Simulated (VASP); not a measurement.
# MoW (Cmmm) in VASP: notebook

The runs below take MoW through single point, with PBEsol.

Everything below comes from runs of VASP 6.6.1. Logs are shortened: lines on timing, memory, paths and dates and some standing lists are left out, and cuts for length are marked.

### 1 The cell of the first run

Symmetry: Cmmm, No. 65, orthorhombic system. Conventional cell: a = 3.166 Å, b = 4.497 Å, c = 4.311 Å, α = 90.00°, β = 90.00°, γ = 90.00°. Within 3.5 Å of Mo (site symmetry mmm) lie 8 W at 2.67 to 3.11 Å and 6 Mo at 2.75 to 3.17 Å. W (site symmetry mmm) has 8 Mo at 2.67 to 3.11 Å and 6 W at 2.75 to 3.17 Å within 3.5 Å.

### 2 Single point, PBEsol (uniaxial strain along c: -3.0 %, then relaxed in part)

INCAR

```
PREC = Accurate
ENCUT = 520
EDIFF = 1E-7
ISMEAR = 0
SIGMA = 0.1
LREAL = False
LASPH = True
NELM = 100
ALGO = Normal
ISIF = 2
LWAVE = False
LCHARG = False
GGA = PS
NBANDS = 36
```

KPOINTS

```
Automatic mesh
0
Gamma
  14 10 10
```

POSCAR

```
MoW
1.0
    3.1655298796      0.0000000000      0.0000000000
    0.0000000000      4.4970048714      0.0000000000
    0.0000000000      0.0000000000      4.3110497669
Mo W
2 2
Direct
    0.0000000000      0.0000000000      0.0000000000
    0.5000000000      0.5000000000      0.0000000000
    0.5000000000      0.0000000000      0.5000000000
    0.0000000000      0.5000000000      0.5000000000
```

Potentials or basis: VASP PAW PBE potentials, release 64 (Mo_sv, W_sv).

Started as:

```sh
$ cat potpaw_PBE.64/Mo_sv/POTCAR potpaw_PBE.64/W_sv/POTCAR > POTCAR
$ mpirun -np 1 vasp_std > vasp.out
```

OUTCAR:

```text
PREC = Accurate
   ENCUT = 520
   EDIFF = 1E-7
   ISMEAR = 0
   LREAL = False
   LASPH = True
   NELM = 100
   ISIF = 2
   GGA = PS

 ion  position               nearest neighbor table
   1  0.000  0.000  0.000-   3 2.67   3 2.67   3 2.67   3 2.67   2 2.75   2 2.75   2 2.75   2 2.75
                             4 3.11   4 3.11   4 3.11   4 3.11
   2  0.500  0.500  0.000-   4 2.67   4 2.67   4 2.67   4 2.67   1 2.75   1 2.75   1 2.75   1 2.75
                             3 3.11   3 3.11   3 3.11   3 3.11
   3  0.500  0.000  0.500-   1 2.67   1 2.67   1 2.67   1 2.67   4 2.75   4 2.75   4 2.75   4 2.75
                             2 3.11   2 3.11   2 3.11   2 3.11
   4  0.000  0.500  0.500-   2 2.67   2 2.67   2 2.67   2 2.67   3 2.75   3 2.75   3 2.75   3 2.75
                             1 3.11   1 3.11   1 3.11   1 3.11

  LATTYP: Found a simple orthorhombic cell.
 ALAT       =     3.1655298796
 B/A-ratio  =     1.3618730294
 C/A-ratio  =     1.4206167822

  Lattice vectors:

 A1 = (  -3.1655298796,   0.0000000000,   0.0000000000)
 A2 = (   0.0000000000,   0.0000000000,   4.3110497669)
 A3 = (   0.0000000000,   4.4970048714,   0.0000000000)

Analysis of symmetry for initial positions (statically):
=====================================================================
 Subroutine PRICEL returns following result:

  LATTYP: Found a base centered orthorhombic cell.
 ALAT       =     3.1655298796
 B/A-ratio  =     1.4206167822
 C/A-ratio  =     1.3618730294

  Lattice vectors:

 A1 = (   1.5827649398,  -2.2485024357,   0.0000000000)
 A2 = (   1.5827649398,   2.2485024357,   0.0000000000)
 A3 = (   0.0000000000,   0.0000000000,   4.3110497669)

   2 primitive cells build up your supercell.

 Routine SETGRP: Setting up the symmetry group for a
 simple orthorhombic supercell.

 Subroutine GETGRP returns: Found  8 space group operations
 (whereof  8 operations were pure point group operations)
 out of a pool of  8 trial point group operations.

The static configuration has the point symmetry D_2h.

Analysis of symmetry for dynamics (positions and initial velocities):
=====================================================================
 Subroutine PRICEL returns following result:

  LATTYP: Found a base centered orthorhombic cell.
 ALAT       =     3.1655298796
 B/A-ratio  =     1.4206167822
 C/A-ratio  =     1.3618730294

  Lattice vectors:

 A1 = (   1.5827649398,  -2.2485024357,   0.0000000000)
 A2 = (   1.5827649398,   2.2485024357,   0.0000000000)
 A3 = (   0.0000000000,   0.0000000000,   4.3110497669)

   2 primitive cells build up your supercell.

 Routine SETGRP: Setting up the symmetry group for a
 simple orthorhombic supercell.

 Subroutine GETGRP returns: Found  8 space group operations
 (whereof  8 operations were pure point group operations)
 out of a pool of  8 trial point group operations.

The dynamic configuration has the point symmetry D_2h.

 Subroutine INISYM returns: Found  8 space group operations
 (whereof  8 operations are pure point group operations),
 and found     2 'primitive' translations

----------------------------------------------------------------------------------------

                                     Primitive cell

  volume of cell :      30.6848

  direct lattice vectors                    reciprocal lattice vectors
     1.582764940 -2.248502436  0.000000000     0.315902878 -0.222370228  0.000000000
     1.582764940  2.248502436  0.000000000     0.315902878  0.222370228  0.000000000
     0.000000000  0.000000000  4.311049767     0.000000000  0.000000000  0.231962064

  length of vectors
     2.749710541  2.749710541  4.311049767     0.386320006  0.386320006  0.231962064

  position of ions in fractional coordinates (direct lattice)
     0.000000000  0.000000000  0.000000000
     0.500000000  0.500000000  0.500000000

  ion indices of the primitive-cell ions
   primitive index   ion index
                 1           1
                 2           3

----------------------------------------------------------------------------------------

 KPOINTS: Automatic mesh

Automatic generation of k-mesh.
 Grid dimensions read from file:
 generate k-points for:   14   10   10

 Generating k-lattice:

  Cartesian coordinates                     Fractional coordinates (reciprocal lattice)
     0.022564491  0.000000000  0.000000000     0.071428571  0.000000000  0.000000000
     0.000000000  0.022237023  0.000000000     0.000000000  0.100000000  0.000000000
     0.000000000  0.000000000  0.023196206     0.000000000  0.000000000  0.100000000

  Length of vectors
     0.022564491  0.022237023  0.023196206

  Shift w.r.t. Gamma in fractional coordinates (k-lattice)
     0.000000000  0.000000000  0.000000000

 Subroutine IBZKPT returns following result:
 ===========================================

 Found    288 irreducible k-points:

 Following reciprocal coordinates:
            Coordinates               Weight
  0.000000  0.000000  0.000000      1.000000
  0.071429  0.000000  0.000000      2.000000
  0.142857  0.000000  0.000000      2.000000
  0.214286  0.000000  0.000000      2.000000
  0.285714  0.000000  0.000000      2.000000
  0.357143  0.000000  0.000000      2.000000
[... 16 lines left out ...]
  0.428571  0.200000  0.000000      4.000000
  0.500000  0.200000  0.000000      2.000000
 [... further k-points ...]
   k-points           NKPTS =    288   k-points in BZ     NKDIM =    288   number of bands    NBANDS=     36
   number of dos      NEDOS =    301   number of ions     NIONS =      4
   total plane-waves  NPLWV =  27648
   dimension x,y,z NGX =    24 NGY =   36 NGZ =   32
   dimension x,y,z NGXF=    48 NGYF=   72 NGZF=   64
   ions per type =               2   2
   NGX,Y,Z   is equivalent  to a cutoff of  12.60, 13.31, 12.34 a.u.
   NGXF,Y,Z  is equivalent  to a cutoff of  25.21, 26.62, 24.68 a.u.
 SYSTEM =  unknown system
   PREC   = accura    normal or accurate (medium, high low for compatibility)
   ISTART =      0    job   : 0-new  1-cont  2-samecut
   ICHARG =      2    charge: 1-file 2-atom 10-const
   ISPIN  =      1    spin polarized calculation?
   LNONCOLLINEAR =      F non collinear calculations
   LSORBIT =      F    spin-orbit coupling
   LASPH  =      T    aspherical Exc in radial PAW
   ENCUT  =  520.0 eV  38.22 Ry    6.18 a.u.   5.89  8.36  8.02*2*pi/ulx,y,z
   NELM   =    100;   NELMIN=  2; NELMDL= -5     # of ELM steps
   EDIFF  = 0.1E-06   stopping-criterion for ELM
   LREAL  =      F    real-space projection
   EDIFFG = 0.1E-05   stopping-criterion for IOM
   NSW    =      0    number of steps for IOM
   IBRION =     -1    ionic relax: 0-MD 1-quasi-New 2-CG
   NFREE  =      0    steps in history (QN), initial steepest desc. (CG)
   ISIF   =      2    stress and relaxation
   ISYM   =      2    0-nonsym 1-usesym 2-fastsym
   POTIM  = 0.5000    time-step for ionic-motion
   TEBEG  =    0.0;   TEEND  =   0.0 temperature during run
   PSTRESS=    0.0 pullay stress
   NELECT =      56.0000    total number of electrons
   NUPDOWN=      -1.0000    fix difference up-down
   EMIN   =  10.00;   EMAX   =-10.00  energy-range for DOS
   EFERMI =   0.00;   METHOD = LEGACY
   ISMEAR =     0;   SIGMA  =   0.10  broadening in eV -4-tet -1-fermi 0-gaus
   EFERMI_NEDOS =   21; number of points for ismear=-14 and -15
   IALGO  =     38    algorithm
   IMIX   =      4    mixing-type and parameters
     AMIX     =   0.40;   BMIX     =  1.00
     AMIX_MAG =   1.60;   BMIX_MAG =  1.00
  volume/ion in A,a.u.               =      15.34       103.54
  Fermi-wavevector in a.u.,A,eV,Ry     =   1.587888  3.000673 34.305576  2.521389
  Thomas-Fermi vector in A             =   2.686976
   LORBIT       =      0    0 simple, 1 ext, 2 COOP (PROOUT), +10 PAW based schemes
   GGA     = PS    functional components
   LHFCALC =     F    Hartree Fock is set to
   AEXX    =    0.0000 exact exchange contribution
   IVDW    =     0    specifies the selected vdW correction
   LEPSILON=     F    determine dielectric tensor
   LRPA    =     F    only Hartree local field effects (RPA)
 non-spin polarized calculation
 Gauss-broadening in eV      SIGMA  =   0.10
  energy-cutoff  :      520.00
  volume of cell :       61.37
 maximum number of plane-waves:      1680
 NGX is ok and might be reduce to    24
   NGX = 11   NGY = 17   NGZ = 17

 number of electron      56.0000000 magnetization

 Free energy of the ion-electron system (eV)
  ---------------------------------------------------
  ext. energy  EPLUGINS =         0.00000000
  ---------------------------------------------------
  free energy    TOTEN  =       -51.11095752 eV

  energy without entropy =      -51.09902943  energy(sigma->0) =      -51.10499348

 E-fermi :  12.2755     XC(G=0): -13.7913

 val. band max:       12.2742173783   @ k =   0.1429   0.4000   0.4000
 cond. band min:      12.2795062202   @ k =   0.1429   0.1000   0.3000
 fundamental gap:      0.0052888419
 Fermi energy:        12.2754826246

 k-point     1 :       0.0000    0.0000    0.0000
  band No.  band energies     occupation
      1     -61.7704      2.00000
      2     -61.6567      2.00000
      3     -48.7737      2.00000
      4     -48.5644      2.00000
      5     -26.5041      2.00000
      6     -26.2458      2.00000
[... 28 lines left out ...]
     35      16.2734      0.00000
     36      16.9406      0.00000

 k-point     2 :       0.0714    0.0000    0.0000
  band No.  band energies     occupation
      1     -61.7685      2.00000
      2     -61.6576      2.00000
      3     -48.7702      2.00000
      4     -48.5661      2.00000
      5     -26.4901      2.00000
      6     -26.2363      2.00000
[... 28 lines left out ...]
     35      16.0007      0.00000
     36      16.8310      0.00000

 k-point     3 :       0.1429    0.0000    0.0000
  band No.  band energies     occupation
      1     -61.7630      2.00000
      2     -61.6605      2.00000
      3     -48.7601      2.00000
      4     -48.5714      2.00000
      5     -26.4489      2.00000
      6     -26.2092      2.00000
[... 28 lines left out ...]
     35      15.4370      0.00000
     36      16.0190      0.00000
[... 742 lines left out ...]
 k-point    23 :       0.4286    0.2000    0.0000
  band No.  band energies     occupation
      1     -61.7150      2.00000
      2     -61.6945      2.00000
      3     -48.6713      2.00000
      4     -48.6335      2.00000
      5     -26.3380      2.00000
      6     -26.2199      2.00000
[... 28 lines left out ...]
     35      15.0712      0.00000
     36      15.1622      0.00000

 k-point    24 :       0.5000    0.2000    0.0000
  band No.  band energies     occupation
      1     -61.7043      2.00000
      2     -61.7043      2.00000
      3     -48.6515      2.00000
      4     -48.6515      2.00000
      5     -26.2896      2.00000
      6     -26.2896      2.00000
[... 28 lines left out ...]
     35      15.0296      0.00000
     36      15.0296      0.00000

 [... further k-points ...]

------------------------ aborting loop because EDIFF is reached ----------------------------------------

  FORCE on cell =-STRESS in cart. coord.  units (eV):
  Direction    XX          YY          ZZ          XY          YZ          ZX
  --------------------------------------------------------------------------------------
  -------------------------------------------------------------------------------------
  Total        0.2554381      0.2240491      4.5260231      0.0000000      0.0000000      0.0000000
  in kB        6.6687337      5.8492608    118.1611034      0.0000000      0.0000000      0.0000000
  external PRESSURE =      43.5596993 kB  Pullay stress =       0.0000000 kB

 VOLUME and BASIS-vectors are now :
 -----------------------------------------------------------------------------
  energy-cutoff  :      520.00
  volume of cell :       61.37
      direct lattice vectors                 reciprocal lattice vectors
     3.165529880  0.000000000  0.000000000     0.315902878  0.000000000  0.000000000
     0.000000000  4.497004871  0.000000000     0.000000000  0.222370228  0.000000000
     0.000000000  0.000000000  4.311049767     0.000000000  0.000000000  0.231962064

 POSITION                                       TOTAL-FORCE (eV/Angst)
 -----------------------------------------------------------------------------------
      0.00000      0.00000      0.00000         0.000000      0.000000      0.000000
      1.58276      2.24850      0.00000        -0.000000     -0.000000     -0.000000
      1.58276      0.00000      2.15552        -0.000000      0.000000      0.000000
      0.00000      2.24850      2.15552         0.000000      0.000000      0.000000
 -----------------------------------------------------------------------------------
    total drift:                                0.000000     -0.000000     -0.000000

  FREE ENERGIE OF THE ION-ELECTRON SYSTEM (eV)
  ---------------------------------------------------
  free  energy   TOTEN  =       -51.1109575221 eV

  energy  without entropy=      -51.0990294324  energy(sigma->0) =      -51.10499348
```

It took 4.1 min on 1 thread of AMD EPYC 9R45 (Zen 5), shared host; peak memory 0.55 GiB.

What came out:

- Free energy: -51.1110 eV
- Pressure: 4.4 GPa
- Band gap on the k mesh: zero (bands 28 and 29 overlap by 2.38 eV)

Stress tensor (GPa, compression positive):
```
 0.67  0.00  0.00
 0.00  0.58  0.00
 0.00  0.00 11.82
```

Caveat: the cell differs from its parent crystal (uniaxial strain along c: -3.0 %, then relaxed in part); the cell stands under pressure; the PAW data sets were made with another functional, which shifts forces and pressure a little; spin-orbit coupling is left out, which moves the levels of the heavy elements.

### 3 Single point, PBEsol (uniaxial strain along c: -3.0 %)

INCAR

```
ALGO = Normal
EDIFF = 1E-6
ENCUT = 520
GGA = PS
ISIF = 2
ISMEAR = 0
LASPH = T
LCHARG = T
LELF = T
LREAL = F
LVHAR = T
LWAVE = F
NBANDS = 36
NELM = 100
PREC = Accurate
SIGMA = 0.1
```

KPOINTS

```
k-points
0
Gamma
  14 10 10
```

POSCAR: that of step 2 with these lines changed.

```diff
@@ -2,4 +2,4 @@
 1.0
-    3.1655298796      0.0000000000      0.0000000000
-    0.0000000000      4.4970048714      0.0000000000
+    3.1660201098      0.0000000000      0.0000000000
+    0.0000000000      4.4768719036      0.0000000000
     0.0000000000      0.0000000000      4.3110497669
```

Potentials or basis: VASP PAW PBE potentials, release 64 (Mo_sv, W_sv).

Started as:

```sh
$ cat potpaw_PBE.64/Mo_sv/POTCAR potpaw_PBE.64/W_sv/POTCAR > POTCAR
$ mpirun -np 1 vasp_std > vasp.out
```

OUTCAR:

```text
EDIFF = 1E-6
   ENCUT = 520
   GGA = PS
   ISIF = 2
   ISMEAR = 0
   LASPH = T
   LREAL = F
   NELM = 100
   PREC = Accurate

 ion  position               nearest neighbor table
   1  0.000  0.000  0.000-   3 2.67   3 2.67   3 2.67   3 2.67   2 2.74   2 2.74   2 2.74   2 2.74
                             4 3.11   4 3.11   4 3.11   4 3.11
   2  0.500  0.500  0.000-   4 2.67   4 2.67   4 2.67   4 2.67   1 2.74   1 2.74   1 2.74   1 2.74
                             3 3.11   3 3.11   3 3.11   3 3.11
   3  0.500  0.000  0.500-   1 2.67   1 2.67   1 2.67   1 2.67   4 2.74   4 2.74   4 2.74   4 2.74
                             2 3.11   2 3.11   2 3.11   2 3.11
   4  0.000  0.500  0.500-   2 2.67   2 2.67   2 2.67   2 2.67   3 2.74   3 2.74   3 2.74   3 2.74
                             1 3.11   1 3.11   1 3.11   1 3.11

  LATTYP: Found a simple orthorhombic cell.
 ALAT       =     3.1660201098
 B/A-ratio  =     1.3616621554
 C/A-ratio  =     1.4140377345

  Lattice vectors:

 A1 = (  -3.1660201098,   0.0000000000,   0.0000000000)
 A2 = (   0.0000000000,   0.0000000000,   4.3110497669)
 A3 = (   0.0000000000,   4.4768719036,   0.0000000000)

[... 198 lines left out ...]

 E-fermi :  12.3431     XC(G=0): -13.8162

 val. band max:       12.3415667877   @ k =   0.4286   0.4000   0.4000
 cond. band min:      12.3599309743   @ k =   0.0000   0.4000   0.4000
 fundamental gap:      0.0183641866
 Fermi energy:        12.3430945356

 k-point     1 :       0.0000    0.0000    0.0000
  band No.  band energies     occupation
      1     -61.6954      2.00000
      2     -61.5773      2.00000
      3     -48.7067      2.00000
      4     -48.4901      2.00000
      5     -26.4443      2.00000
      6     -26.1764      2.00000
[... 925 lines left out ...]
     35      15.1056      0.00000
     36      15.1056      0.00000

 [... further k-points ...]

------------------------ aborting loop because EDIFF is reached ----------------------------------------

  FORCE on cell =-STRESS in cart. coord.  units (eV):
  Direction    XX          YY          ZZ          XY          YZ          ZX
  --------------------------------------------------------------------------------------
  -------------------------------------------------------------------------------------
  Total        0.5545412      1.0467439      4.9290770      0.0000000      0.0000000      0.0000000
  in kB       14.5402896     27.4460365    129.2423407      0.0000000      0.0000000      0.0000000
  external PRESSURE =      57.0762223 kB  Pullay stress =       0.0000000 kB

 VOLUME and BASIS-vectors are now :
 -----------------------------------------------------------------------------
  energy-cutoff  :      520.00
  volume of cell :       61.10
      direct lattice vectors                 reciprocal lattice vectors
     3.166020110  0.000000000  0.000000000     0.315853963  0.000000000  0.000000000
     0.000000000  4.476871904  0.000000000     0.000000000  0.223370251  0.000000000
     0.000000000  0.000000000  4.311049767     0.000000000  0.000000000  0.231962064

 POSITION                                       TOTAL-FORCE (eV/Angst)
 -----------------------------------------------------------------------------------
      0.00000      0.00000      0.00000         0.000000     -0.000000      0.000000
      1.58301      2.23844      0.00000         0.000000      0.000000     -0.000000
      1.58301      0.00000      2.15552        -0.000000     -0.000000     -0.000000
      0.00000      2.23844      2.15552         0.000000     -0.000000      0.000000
 -----------------------------------------------------------------------------------
    total drift:                                0.000000     -0.000000     -0.000000

  FREE ENERGIE OF THE ION-ELECTRON SYSTEM (eV)
  ---------------------------------------------------
  free  energy   TOTEN  =       -51.1080227541 eV

  energy  without entropy=      -51.0962854203  energy(sigma->0) =      -51.10215409
```

OSZICAR:

```text
N       E                     dE             d eps       ncg     rms          rms(c)
DAV:   1     0.707768179791E+03    0.70777E+03   -0.32639E+04 20744   0.176E+03
DAV:   2    -0.175791295634E+02   -0.72535E+03   -0.70948E+03 22144   0.563E+02
DAV:   3    -0.531637102757E+02   -0.35585E+02   -0.34455E+02 24668   0.122E+02
DAV:   4    -0.539185419786E+02   -0.75483E+00   -0.74439E+00 25116   0.164E+01
DAV:   5    -0.539281486145E+02   -0.96066E-02   -0.95941E-02 23740   0.192E+00    0.403E+01
DAV:   6    -0.516337085736E+02    0.22944E+01   -0.43555E+00 22204   0.141E+01    0.144E+01
DAV:   7    -0.512368751068E+02    0.39683E+00   -0.22138E+00 24808   0.887E+00    0.241E+00
DAV:   8    -0.511260850688E+02    0.11079E+00   -0.72191E-01 24568   0.393E+00    0.139E+00
DAV:   9    -0.511089076843E+02    0.17177E-01   -0.45934E-02 24200   0.125E+00    0.395E-01
DAV:  10    -0.511080350466E+02    0.87264E-03   -0.24424E-03 26584   0.344E-01    0.129E-01
DAV:  11    -0.511080232649E+02    0.11782E-04   -0.12076E-04 25240   0.606E-02    0.553E-02
DAV:  12    -0.511080224813E+02    0.78359E-06   -0.18064E-05 22884   0.299E-02    0.890E-03
DAV:  13    -0.511080227541E+02   -0.27280E-06   -0.14133E-06 13844   0.712E-03
   1 F= -.51108023E+02 E0= -.51102154E+02  d E =-.117373E-01
```

It took 3.8 min on 1 thread of AMD EPYC 9R45 (Zen 5), shared host; peak memory 0.55 GiB.

Results:

| Quantity | Value |
| --- | --- |
| Free energy | -51.1080 eV |
| Pressure | 5.7 GPa |
| Band gap on the k mesh | zero (bands 28 and 29 overlap by 2.38 eV) |

Caveat: the cell differs from its parent crystal (uniaxial strain along c: -3.0 %); the cell stands under pressure; the PAW data sets were made with another functional, which shifts forces and pressure a little; spin-orbit coupling is left out, which moves the levels of the heavy elements.
